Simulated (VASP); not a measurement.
YSb: single point with PBE

The system is YSb.

```xyz
2
Lattice="0.0000 3.0183 3.0183 3.0183 0.0000 3.0183 3.0183 3.0183 0.0000" Properties=species:S:1:pos:R:3 pbc="T T T"
Y     0.0000    0.0000    0.0000
Sb    4.5274    4.5274    4.5274
```

Measurements of this composition are mostly on another form, of space group No. 225.

The cell isn't the ideal one: N replaced by Sb, lengths x 1.156, strained and moved within the space group.

```yaml
Program: VASP 6.6.1
Task: single point
Functional: PBE
Potentials_or_basis: VASP PAW PBE potentials, release 64 (Y_sv, Sb)
Cutoff: 520 eV
k_mesh: 6 × 6 × 6
Occupations: gaussian, width 0.1 eV
Spin: no spin polarisation
```

The pressure is 34.8 GPa and the band gap on the k mesh is 0.62 eV, direct.

Levels at points of the mesh, in eV from the valence-band top:
```
           k point  band 6  band 7  band 8  band 9  band 10  band 11
(0.00, 0.00, 0.00)   -1.43   -1.43   -1.43    2.82     2.82     3.90
(0.50, 0.00, 0.00)   -2.66   -1.01   -1.01    3.29     3.31     3.31
(0.50, 0.50, 0.00)   -3.25    0.00    0.00    0.62     3.41     3.73
```

It took 12 s on 1 thread of Intel(R) Xeon(R) Platinum 8559C (Emerald Rapids), on a shared host, peak memory 0.19 GiB.

Caveat: so large a pressure means that the cell lies far from this level's equilibrium, or that cutoff or potentials fall short; spin-orbit coupling is left out, which moves the levels of the heavy elements. A k mesh can miss the band edges.
